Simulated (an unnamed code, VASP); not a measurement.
# MnCl2 in two plane-wave programs

One calculation is typed for both programs; each brings its own data sets and cutoff. How far apart do they land? The structure shown is the end of the VASP relaxation below.

Main program and level: unnamed code; plane waves, with VASP 6.6.1 beside it; single point at r2SCAN and band structure at r2SCAN.

## (1) The starting structure

The cell holds 6 atoms: 4 Cl and 2 Mn. Cell: a = 3.686 Å, b = 3.686 Å, c = 23.735 Å, α = 90.0°, β = 90.0°, γ = 120.0°. It derives from MnCl2 (Scacchite). As first built, before any earlier steps moved the atoms (in the runner's words): kind sheets cut from a layered crystal; sheets 2. Vacuum lies along c.

Coordinates:

```xyz
6
Lattice="3.6860 0.0000 0.0000 -1.8430 3.1922 0.0000 0.0000 0.0000 23.7350" Properties=species:S:1:pos:R:3
Cl    0.0000    0.0000   16.1708
Cl    1.8430    1.0641   13.4043
Cl    0.0000    2.1281   10.3307
Cl    0.0000    0.0000    7.5642
Mn    0.0000    2.1281   14.7858
Mn    1.8430    1.0641    8.9492
```

## (2) VASP: relaxation, r2SCAN

This run makes the geometry at which the two programs are then compared.

Lines of VASP's logs that name or quote its potential files are left out.

File INCAR:

```
SYSTEM = MnCl2
PREC = Normal
ENCUT = 300
EDIFF = 1E-05
NELM = 120
ISMEAR = 0
SIGMA = 0.05
LREAL = .FALSE.
ALGO = Normal
METAGGA = R2SCAN
LASPH = .TRUE.
NBANDS = 35
ISPIN = 2
MAGMOM = 0 0 0 0 4 4
LMAXMIX = 4
LORBIT = 11
LWAVE = .FALSE.
LCHARG = .FALSE.
KPAR = 2
IBRION = 2
NSW = 40
ISIF = 2
EDIFFG = -0.03
POTIM = 0.4
MAXMIX = 40
IDIPOL = 3
LDIPOL = .TRUE.
DIPOL = 0.5 0.5 0.5
```

File POSCAR:

```
MnCl2
1.0
    3.6860000000      0.0000000000      0.0000000000
   -1.8430000000      3.1921696380      0.0000000000
    0.0000000000      0.0000000000     23.7350000000
Cl Mn
4 2
Direct
    0.0000000000      0.0000000000      0.6840109540
    0.6666666670      0.3333333330      0.5613369850
    0.3333333330      0.6666666670      0.4386630150
    0.0000000000      0.0000000000      0.3159890460
    0.3333333330      0.6666666670      0.6226739700
    0.6666666670      0.3333333330      0.3773260300
```

File KPOINTS:

```
Automatic mesh
0
Gamma
9 9 1
0 0 0
```

The projector-augmented-wave data sets are Cl and Mn (PBE family, release 64).

Command:

```
$ mpirun -np 2 vasp_std
```

Numbers of over 12 decimals in the logs are rounded to 6 here.

Output:

```text
[banner, memory and clock lines left out]
running    2 mpi-ranks, on    1 nodes
 distrk:  each k-point on    1 cores,    2 groups
 distr:  one band on    1 cores,    1 groups

 POSCAR found type information on POSCAR ClMn
 POSCAR found :  2 types and       6 ions
|                                                                             |
|               ----> ADVICE to this user running VASP <----                  |
|                                                                             |
|     You enforced a specific xc type in the INCAR file but a different       |
|     [... a line on the potential file left out ...]
|     I HOPE YOU KNOW WHAT YOU ARE DOING!                                     |
|                                                                             |

 LDA part: xc-table for (None), standard interpolation
 POSCAR, INCAR and KPOINTS ok, starting setup
 FFT: planning ... GRIDC
 FFT: planning ... GRID_SOFT
 FFT: planning ... GRID
 WAVECAR not read
 entering main loop
       N       E                     dE             d eps       ncg     rms          rms(c)
DAV:   1     0.280664383853E+03    0.28066E+03   -0.11671E+04  1680   0.649E+02
DAV:   2    -0.212368973151E+02   -0.30190E+03   -0.27883E+03  1901   0.214E+02
DAV:   3    -0.697532985973E+02   -0.48516E+02   -0.47249E+02  2320   0.925E+01
DAV:   4    -0.719576174490E+02   -0.22043E+01   -0.21949E+01  2253   0.289E+01
DAV:   5    -0.720290226872E+02   -0.71405E-01   -0.71313E-01  2365   0.391E+00    0.185E+01
DAV:   6    -0.630920569809E+02    0.89370E+01   -0.37332E+01  2614   0.548E+01    0.264E+01
DAV:   7    -0.632454412087E+02   -0.15338E+00   -0.16927E+00  2365   0.913E+00    0.196E+01
DAV:   8    -0.630687378726E+02    0.17670E+00   -0.29085E-01  2274   0.868E+00    0.123E+01
DAV:   9    -0.628835882489E+02    0.18515E+00   -0.43319E-01  2162   0.752E+00    0.196E+00
DAV:  10    -0.629552364715E+02   -0.71648E-01   -0.27577E-02  2185   0.152E+00    0.132E+00
DAV:  11    -0.630298751482E+02   -0.74639E-01   -0.17951E-02  1919   0.671E-01    0.102E+00
DAV:  12    -0.631730806137E+02   -0.14321E+00   -0.86074E-02  1859   0.108E+00    0.607E-01
DAV:  13    -0.631986180734E+02   -0.25537E-01   -0.86567E-03  2346   0.453E-01    0.534E-01
DAV:  14    -0.632139321177E+02   -0.15314E-01   -0.86112E-03  1902   0.489E-01    0.408E-01
DAV:  15    -0.632544714279E+02   -0.40539E-01   -0.26127E-02  1803   0.867E-01    0.169E-01
DAV:  16    -0.632615807124E+02   -0.71093E-02   -0.56704E-03  2152   0.402E-01    0.114E-01
DAV:  17    -0.632617345207E+02   -0.15381E-03   -0.42751E-04  2042   0.122E-01    0.531E-02
DAV:  18    -0.632618234340E+02   -0.88913E-04   -0.14003E-04  2051   0.669E-02    0.406E-02
DAV:  19    -0.632618248751E+02   -0.14411E-05   -0.24042E-05  1796   0.298E-02
   1 F= -.63261825E+02 E0= -.63261825E+02  d E =-.632618E+02  mag=     9.9989
[...]
2 F= -.63296228E+02 E0= -.63296228E+02  d E =-.344033E-01  mag=     9.9998
[...]
3 F= -.63338062E+02 E0= -.63338062E+02  d E =-.762368E-01  mag=    10.0004
[...]
4 F= -.63338348E+02 E0= -.63338348E+02  d E =-.765226E-01  mag=    10.0002
[...]
5 F= -.63338333E+02 E0= -.63338333E+02  d E =-.765084E-01  mag=    10.0001
[...]
6 F= -.63339079E+02 E0= -.63339079E+02  d E =-.745785E-03  mag=     9.9973
 trial-energy change:   -0.000746  1 .order   -0.000624   -0.000969   -0.000280
 step:   1.8237(harm=  2.1721)  dis= 0.00606  next Energy=   -63.339105 (dE=-0.772E-03)
 bond charge predicted
       N       E                     dE             d eps       ncg     rms          rms(c)
DAV:   1    -0.633388770512E+02    0.19287E-03   -0.58841E-03  1753   0.286E-01    0.863E-02
DAV:   2    -0.633390919998E+02   -0.21495E-03   -0.11486E-04  1948   0.749E-02    0.124E-02
DAV:   3    -0.633390893606E+02    0.26392E-05   -0.25344E-05  1491   0.262E-02
   7 F= -.63339089E+02 E0= -.63339089E+02  d E =-.756066E-03  mag=     9.9975
 curvature:  -0.75 expect dE=-0.630E-04 dE for cont linesearch -0.882E-05
 trial: gam=-0.00133 g(F)=  0.835E-04 g(S)=  0.000E+00 ort = 0.858E-04 (trialstep = 0.160E+01)
 search vector abs. value=  0.833E-04
 reached required accuracy - stopping structural energy minimisation
```

OUTCAR, selected parts (step 2):

```text
ion  position               nearest neighbor table
   1  0.000  0.000  0.684-   5 2.58   5 2.58   5 2.58
   2  0.667  0.333  0.561-   5 2.58   5 2.58   5 2.58
   3  0.333  0.667  0.439-   6 2.58   6 2.58   6 2.58
   4  0.000  0.000  0.316-   6 2.58   6 2.58   6 2.58
   5  0.333  0.667  0.623-   1 2.58   1 2.58   1 2.58   2 2.58   2 2.58   2 2.58
   6  0.667  0.333  0.377-   4 2.58   4 2.58   4 2.58   3 2.58   3 2.58   3 2.58

  LATTYP: Found a hexagonal cell.
 ALAT       =     3.6860000000
 C/A-ratio  =     6.4392295171

 Subroutine GETGRP returns: Found 12 space group operations
 (whereof 12 operations were pure point group operations)

The static configuration has the point symmetry D_3d.

 Found     12 irreducible k-points:

   k-points           NKPTS =     12   k-points in BZ     NKDIM =     12   number of bands    NBANDS=     35

   dimension x,y,z NGX =    16 NGY =   16 NGZ =  108
   dimension x,y,z NGXF=    32 NGYF=   32 NGZF=  216

   ENCUT  =  300.0 eV  22.05 Ry    4.70 a.u.   5.21  5.21 33.52*2*pi/ulx,y,z

   NELECT =      42.0000    total number of electrons

 k-points in reciprocal lattice and weights: Automatic mesh
   0.00000000  0.00000000  0.00000000       0.012
   0.11111111 -0.00000000  0.00000000       0.074
   0.22222222  0.00000000  0.00000000       0.074
   0.33333333  0.00000000  0.00000000       0.074
   0.44444444  0.00000000  0.00000000       0.074
   0.11111111  0.11111111  0.00000000       0.074
   0.22222222  0.11111111  0.00000000       0.148
   0.33333333  0.11111111  0.00000000       0.148
   0.44444444  0.11111111  0.00000000       0.074
   0.22222222  0.22222222  0.00000000       0.074
   0.33333333  0.22222222  0.00000000       0.148
   0.33333333  0.33333333  0.00000000       0.025

 dipolmoment           0.000000      0.000000     -0.000000 electrons x Angstroem

 average (electrostatic) potential at core
       1-100.7989       2-100.8063       3-100.8063       4-100.7989       5 -56.5349
       6 -56.5349

 E-fermi :  -2.5588

 spin component 1
 k-point     1 :       0.0000    0.0000    0.0000
  band No.  band energies     occupation
    ...
     22      -4.5139      1.00000
     23      -2.8681      1.00000
     24      -2.8680      1.00000
     25      -2.8368      1.00000
     26      -2.8368      1.00000
     27       1.5772      0.00000
     28       2.1261      0.00000
     29       3.1677      0.00000
     30       3.2138      0.00000
     31       3.9772      0.00000
    ...

 k-point     2 :       0.1111   -0.0000    0.0000
  band No.  band energies     occupation
    ...
     22      -4.3182      1.00000
     23      -3.0978      1.00000
     24      -3.0650      1.00000
     25      -2.9236      1.00000
     26      -2.8842      1.00000
     27       2.0047      0.00000
     28       2.4676      0.00000
     29       3.6338      0.00000
     30       3.6824      0.00000
     31       4.1585      0.00000
    ...

 k-point     3 :       0.2222    0.0000    0.0000
  band No.  band energies     occupation
    ...
     22      -4.3156      1.00000
     23      -3.4410      1.00000
     24      -3.2506      1.00000
     25      -3.0046      1.00000
     26      -2.9515      1.00000
     27       2.8587      0.00000
     28       3.0612      0.00000
     29       4.0765      0.00000
     30       4.3281      0.00000
     31       4.7470      0.00000
    ...

 k-point     4 :       0.3333    0.0000    0.0000
  band No.  band energies     occupation
    ...
     22      -4.4616      1.00000
     23      -3.3621      1.00000
     24      -3.1340      1.00000
     25      -3.0129      1.00000
     26      -2.9475      1.00000
     27       2.9546      0.00000
     28       3.1601      0.00000
     29       3.9074      0.00000
     30       4.3603      0.00000
     31       5.5013      0.00000
    ...

 k-point     5 :       0.4444    0.0000    0.0000
  band No.  band energies     occupation
    ...
     22      -4.6429      1.00000
     23      -3.1744      1.00000
     24      -3.0019      1.00000
     25      -2.9884      1.00000
     26      -2.9154      1.00000
     27       2.6040      0.00000
     28       2.9660      0.00000
     29       3.8349      0.00000
     30       4.2462      0.00000
     31       5.7894      0.00000
    ...

 k-point     6 :       0.1111    0.1111    0.0000
  band No.  band energies     occupation
    ...
     22      -4.2983      1.00000
     23      -3.3131      1.00000
     24      -3.2082      1.00000
     25      -3.0679      1.00000
     26      -2.9965      1.00000
     27       2.6594      0.00000
     28       2.9589      0.00000
     29       4.3154      0.00000
     30       4.3315      0.00000
     31       4.5606      0.00000
    ...

  Total       -0.0052697     -0.0052697      0.0783642     -0.0000000      0.0000000      0.0000000
  in kB       -0.0302321     -0.0302321      0.4495707     -0.0000000      0.0000000      0.0000000
  external PRESSURE =       0.1297022 kB  Pullay stress =       0.0000000 kB

  energy-cutoff  :      300.00
  volume of cell :      279.27
      direct lattice vectors                 reciprocal lattice vectors
     3.686000000  0.000000000  0.000000000     0.271296799  0.156633280  0.000000000
    -1.843000000  3.192169638  0.000000000     0.000000000  0.313266560  0.000000000
     0.000000000  0.000000000 23.735000000     0.000000000  0.000000000  0.042131873

 POSITION                                       TOTAL-FORCE (eV/Angst)
 -----------------------------------------------------------------------------------
     -0.00000      0.00000     16.17082        -0.000000      0.000000      0.016956
      1.84300      1.06406     13.40432         0.000000      0.000000      0.020237
     -0.00000      2.12811     10.33068        -0.000000     -0.000000     -0.020237
      0.00000      0.00000      7.56418         0.000000      0.000000     -0.016956
     -0.00000      2.12811     14.78579         0.000000     -0.000000      0.019624
      1.84300      1.06406      8.94921        -0.000000      0.000000     -0.019624
 -----------------------------------------------------------------------------------
    total drift:                               -0.000000      0.000000     -0.000000

  FREE ENERGIE OF THE ION-ELECTRON SYSTEM (eV)
  ---------------------------------------------------
  free  energy   TOTEN  =       -63.3390893606 eV

  energy  without entropy=      -63.3390893606  energy(sigma->0) =      -63.33908936

 reached required accuracy - stopping structural energy minimisation

 vacuum level on the upper side and lower side of the slab         3.915         3.915

 total charge
# of ion       s       p       d       tot
------------------------------------------
    1        1.604   3.576   0.000   5.180
    2        1.605   3.575   0.000   5.180
    3        1.605   3.575   0.000   5.180
    4        1.604   3.576   0.000   5.180
    5        0.189   0.201   4.882   5.271
    6        0.189   0.201   4.882   5.271
--------------------------------------------------
tot          6.796  14.702   9.763  31.261

 magnetization (x)
# of ion       s       p       d       tot
------------------------------------------
    1        0.009   0.076   0.000   0.085
    2        0.010   0.076   0.000   0.086
    3        0.010   0.076   0.000   0.086
    4        0.009   0.076   0.000   0.085
    5        0.035   0.023   4.468   4.526
    6        0.035   0.023   4.468   4.526
--------------------------------------------------
tot          0.108   0.350   8.935   9.393

[... 6 further parts left out ...]
```

CONTCAR:

```
MnCl2
   1.00000000000000
     3.6859999999999999    0.0000000000000000    0.0000000000000000
    -1.8430000000000000    3.1921696380000002    0.0000000000000000
     0.0000000000000000    0.0000000000000000   23.7349999999999994
  Cl              Mn
     4     2
Direct
     0.0000000000000000    0.0000000000000000    0.6813070307286905
     0.6666666670000012    0.3333333329999988    0.5647491416283431
     0.3333333329999988    0.6666666670000012    0.4352508583716569
     0.0000000000000000    0.0000000000000000    0.3186929692713095
     0.3333333329999988    0.6666666670000012    0.6229530418784863
     0.6666666670000012    0.3333333329999988    0.3770469581215138
```

The magnetic state follows from one typed start and may not be the lowest. The data set Mn keeps the semicore shell frozen, which is cheaper and a little less accurate.

(Continued in part 2 of 3.)

[Lines on the potential files, build, host, timing and source positions are cut from VASP's logs without a mark.]

[Logs are printed without paths, hosts, clocks, repeated set-up lines and the standing remarks that a program may print on its own settings, such as how far it seeks lower states.]

[Hosts, paths, dates, database ids (printed as entryN), source tags and the programs' standing remarks are cut or masked in the printed files.]
